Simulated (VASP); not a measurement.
# BePd (Pm-3m) in VASP: elastic constants with PBE

Aim: the elastic constants of BePd with PBE.

Program: VASP 6.6.1. These are calculated values, not measurements. Logs are shortened: lines on timing, memory, paths and dates and some standing lists are left out, and cuts for length are marked.

### Step 1. The crystal as given

It takes space group Pm-3m (No. 221, cubic). The conventional cell has a = 2.830 Å, b = 2.830 Å, c = 2.830 Å, α = 90.00°, β = 90.00°, γ = 90.00°. Be (site symmetry m-3m) has 8 Pd at 2.45 Å as nearest neighbours. Pd (site symmetry m-3m) is surrounded by 8 Be at 2.45 Å.

### Step 2. Elastic constants, PBE

INCAR reads:

```
ALGO = Normal
EDIFF = 1E-8
ENCUT = 600
GGA = PE
IBRION = 6
ISIF = 3
ISMEAR = -1
LASPH = T
LCHARG = F
LREAL = F
LWAVE = F
NELM = 100
NFREE = 2
NSW = 1
POTIM = 0.015
PREC = Accurate
SIGMA = 0.15
```

KPOINTS reads:

```
k-points
0
Gamma
  14 14 14
```

POSCAR reads:

```
BePd
1.0
    2.8297145931      0.0000000000      0.0000000000
    0.0000000000      2.8297145931      0.0000000000
    0.0000000000      0.0000000000      2.8297145931
Be Pd
1 1
Direct
    0.0000000000      0.0000000000      0.0000000000
    0.5000000000      0.5000000000      0.5000000000
```

Potentials or basis: VASP PAW PBE potentials, release 64 (Be, Pd).

Started as:

```console
cat potpaw_PBE.64/Be/POTCAR potpaw_PBE.64/Pd/POTCAR > POTCAR
mpirun -np 1 vasp_std > vasp.out
```

OUTCAR:

```text
EDIFF = 1E-8
   ENCUT = 600
   GGA = PE
   IBRION = 6
   ISIF = 3
   ISMEAR = -1
   LASPH = T
   LREAL = F
   NELM = 100
   NFREE = 2
   NSW = 1
   POTIM = 0.015
   PREC = Accurate

 ion  position               nearest neighbor table
   1  0.000  0.000  0.000-   2 2.45   2 2.45   2 2.45   2 2.45   2 2.45   2 2.45   2 2.45   2 2.45

   2  0.500  0.500  0.500-   1 2.45   1 2.45   1 2.45   1 2.45   1 2.45   1 2.45   1 2.45   1 2.45

  LATTYP: Found a simple cubic cell.
 ALAT       =     2.8297145931

  Lattice vectors:

 A1 = (   2.8297145931,   0.0000000000,   0.0000000000)
 A2 = (   0.0000000000,   2.8297145931,   0.0000000000)
 A3 = (   0.0000000000,   0.0000000000,   2.8297145931)

Analysis of symmetry for initial positions (statically):
=====================================================================
 Subroutine PRICEL returns:
 Original cell was already a primitive cell.

 Routine SETGRP: Setting up the symmetry group for a
 simple cubic supercell.

 Subroutine GETGRP returns: Found 48 space group operations
 (whereof 48 operations were pure point group operations)
 out of a pool of 48 trial point group operations.

The static configuration has the point symmetry O_h .

Analysis of symmetry for dynamics (positions and initial velocities):
=====================================================================
 Subroutine PRICEL returns:
 Original cell was already a primitive cell.

 Routine SETGRP: Setting up the symmetry group for a
 simple cubic supercell.

 Subroutine GETGRP returns: Found 48 space group operations
 (whereof 48 operations were pure point group operations)
 out of a pool of 48 trial point group operations.

The dynamic configuration has the point symmetry O_h .

 Subroutine INISYM returns: Found 48 space group operations
 (whereof 48 operations are pure point group operations),
[... 351 lines left out ...]
      4       7.3418      2.00000
      5       7.3419      2.00000
      6       7.3419      2.00000
      7      14.9836      0.00000
      8      14.9836      0.00000
      9      14.9853      0.00000
     10      23.7616      0.00000
[... 287 lines left out ...]
 k-point    24 :       0.3571    0.2143    0.0000
  band No.  band energies     occupation
      1       2.7875      2.00000
      2       4.4131      2.00000
      3       5.2133      2.00000
      4       6.2419      2.00000
      5       6.2796      2.00000
      6       6.9628      2.00000
      7      10.7416      0.00108
      8      15.9240      0.00000
      9      18.6028      0.00000
     10      20.5402      0.00000

 [... further k-points ...]
[... 5 lines left out ...]
  --------------------------------------------------------------------------------------
  -------------------------------------------------------------------------------------
  Total       -0.0062791     -0.0047593     -0.0047593      0.0000000      0.0000000      0.0000000
  in kB       -0.4439950     -0.3365299     -0.3365299      0.0000000      0.0000000      0.0000000
  external PRESSURE =      -0.3723516 kB  Pullay stress =       0.0000000 kB
[... 17 lines left out ...]
  FREE ENERGIE OF THE ION-ELECTRON SYSTEM (eV)
  ---------------------------------------------------
  free  energy   TOTEN  =       -10.1702091345 eV

  energy  without entropy=      -10.1201502486  energy(sigma->0) =      -10.14517969

 INTERNAL STRAIN TENSORS FROM STRAINED CELLS
 ============================================

 INTERNAL STRAIN TENSOR FOR ION    1 for displacements in x,y,z  (eV/Angst):
          X           Y           Z          XY          YZ          ZX
  --------------------------------------------------------------------------------
  x     0.00000     0.00000     0.00000     0.00000     0.00000     0.00000
  y     0.00000     0.00000     0.00000     0.00000     0.00000     0.00000
  z     0.00000     0.00000     0.00000     0.00000     0.00000     0.00000

 INTERNAL STRAIN TENSORS FROM DISPLACED ATOMS
 ============================================

 INTERNAL STRAIN TENSOR FOR ION    1 for displacements in x,y,z  (eV/Angst):
          X           Y           Z          XY          YZ          ZX
  --------------------------------------------------------------------------------
  x     0.00000     0.00000     0.00000     0.00000     0.00000     0.00000
  y     0.00000     0.00000     0.00000     0.00000     0.00000     0.00000
  z     0.00000     0.00000     0.00000     0.00000     0.00000     0.00000

 INTERNAL STRAIN TENSOR FOR ION    2 for displacements in x,y,z  (eV/Angst):
          X           Y           Z          XY          YZ          ZX
  --------------------------------------------------------------------------------
  x     0.00000     0.00000     0.00000     0.00000     0.00000     0.00000
  y     0.00000     0.00000     0.00000     0.00000     0.00000     0.00000
  z     0.00000     0.00000     0.00000     0.00000     0.00000     0.00000

 Eigenvectors and eigenvalues of the dynamical matrix
 ----------------------------------------------------

   1 f  =   10.748764 THz    67.536476 2PiTHz  358.540173 cm-1    44.453296 meV
             X         Y         Z           dx          dy          dz
      0.000000  0.000000  0.000000    -0.000002    0.960172    0.000000
      1.414857  1.414857  1.414857     0.000001   -0.279409    0.000000
[... 21 lines left out ...]
   6 f/i=    0.000215 THz     0.001353 2PiTHz    0.007183 cm-1     0.000891 meV
             X         Y         Z           dx          dy          dz
      0.000000  0.000000  0.000000     0.000000    0.000000   -0.279409
      1.414857  1.414857  1.414857    -0.000000    0.000000   -0.960172

--------------------------------------------------------------------------------------------------------

 ELASTIC MODULI CONTR FROM IONIC RELAXATION (kBar)
 Direction    XX          YY          ZZ          XY          YZ          ZX
 --------------------------------------------------------------------------------
 XX           0.0000      0.0000      0.0000      0.0000      0.0000      0.0000
 YY           0.0000      0.0000      0.0000      0.0000      0.0000      0.0000
 ZZ           0.0000      0.0000      0.0000      0.0000      0.0000      0.0000
 XY           0.0000      0.0000      0.0000      0.0000      0.0000      0.0000
 YZ           0.0000      0.0000      0.0000      0.0000      0.0000      0.0000
 ZX           0.0000      0.0000      0.0000      0.0000      0.0000      0.0000
 --------------------------------------------------------------------------------

 TOTAL ELASTIC MODULI (kBar)
 Direction    XX          YY          ZZ          XY          YZ          ZX
 --------------------------------------------------------------------------------
 XX        2279.0805   1472.1163   1472.1163      0.0000     -0.0000     -0.0000
 YY        1472.1163   2279.0805   1472.1163     -0.0000      0.0000      0.0000
 ZZ        1472.1163   1472.1163   2279.0805     -0.0000     -0.0000     -0.0000
 XY           0.0000     -0.0000     -0.0000    786.6187      0.0000      0.0000
 YZ          -0.0000      0.0000     -0.0000      0.0000    786.6187      0.0000
 ZX          -0.0000      0.0000     -0.0000      0.0000      0.0000    786.6187
 --------------------------------------------------------------------------------
```

OSZICAR:

```text
N       E                     dE             d eps       ncg     rms          rms(c)
DAV:   1     0.523382955920E+02    0.52338E+02   -0.70822E+03  2408   0.128E+03
DAV:   2    -0.100236192820E+02   -0.62362E+02   -0.59204E+02  2522   0.226E+02
DAV:   3    -0.110418436276E+02   -0.10182E+01   -0.10137E+01  2956   0.323E+01
[... 195 lines left out ...]
DAV:   5    -0.101702208512E+02    0.29412E-04   -0.43346E-05  6094   0.652E-02    0.242E-02
DAV:   6    -0.101702124723E+02    0.83789E-05   -0.11005E-05  6116   0.245E-02    0.128E-02
DAV:   7    -0.101702091101E+02    0.33622E-05   -0.12999E-05  6128   0.259E-02    0.770E-04
DAV:   8    -0.101702091308E+02   -0.20704E-07   -0.20797E-07  6238   0.559E-03    0.260E-04
DAV:   9    -0.101702091345E+02   -0.37367E-08   -0.51315E-09  3284   0.598E-04
  17 F= -.10170209E+02 E0= -.10145180E+02  d E =-.500589E-01
```

stdout:

```text
POSCAR found type information on POSCAR BePd
 POSCAR found :  2 types and       2 ions
 scaLAPACK will be used
 LDA part: xc-table for (Slater+PW92), standard interpolation
 POSCAR, INCAR and KPOINTS ok, starting setup
 FFT: planning ... GRIDC
 FFT: planning ... GRID_SOFT
 FFT: planning ... GRID
 WAVECAR not read
 entering main loop
 Found     2 degrees of freedom:
 Adding 6 more for cell shape distortion
 Finite differences POTIM= 0.01500 DOF=   8
 bond charge predicted
 Finite differences progress:
 bond charge predicted
 Finite differences progress:
 bond charge predicted
 Finite differences progress:
 bond charge predicted
 Finite differences progress:
 bond charge predicted
 Finite differences progress:
 bond charge predicted
 Finite differences progress:
 bond charge predicted
 Finite differences progress:
 bond charge predicted
 Finite differences progress:
 bond charge predicted
 Finite differences progress:
 bond charge predicted
 Finite differences progress:
 bond charge predicted
 Finite differences progress:
 bond charge predicted
 Finite differences progress:
 bond charge predicted
 Finite differences progress:
 bond charge predicted
 Finite differences progress:
 bond charge predicted
 Finite differences progress:
 bond charge predicted
 Finite differences progress:
```

It took 5 min on 1 thread of Intel Xeon 6975P-C (Granite Rapids), shared host; peak memory 0.51 GiB.

Results:

```yaml
Elastic_constants_C11_C12_C44: 228, 147, 79 GPa
Voigt_bulk_modulus: 174 GPa
Highest_phonon_frequency_at_Γ_LO-TO_splitting_left_out: 359 cm⁻¹
```

Phonon frequencies in cm⁻¹ (negative: imaginary):
| q point | frequencies |
| --- | --- |
| (0.000, 0.000, 0.000) | 0 0 0 359 359 359 |

Elastic tensor in Voigt notation (GPa, in the Cartesian axes of the cell as first typed):
```
228 147 147   0   0   0
147 228 147   0   0   0
147 147 228   0   0   0
  0   0   0  79   0   0
  0   0   0   0  79   0
  0   0   0   0   0  79
```

Clamped-ion elastic tensor (GPa):
```
228 147 147   0   0   0
147 228 147   0   0   0
147 147 228   0   0   0
  0   0   0  79   0   0
  0   0   0   0  79   0
  0   0   0   0   0  79
```
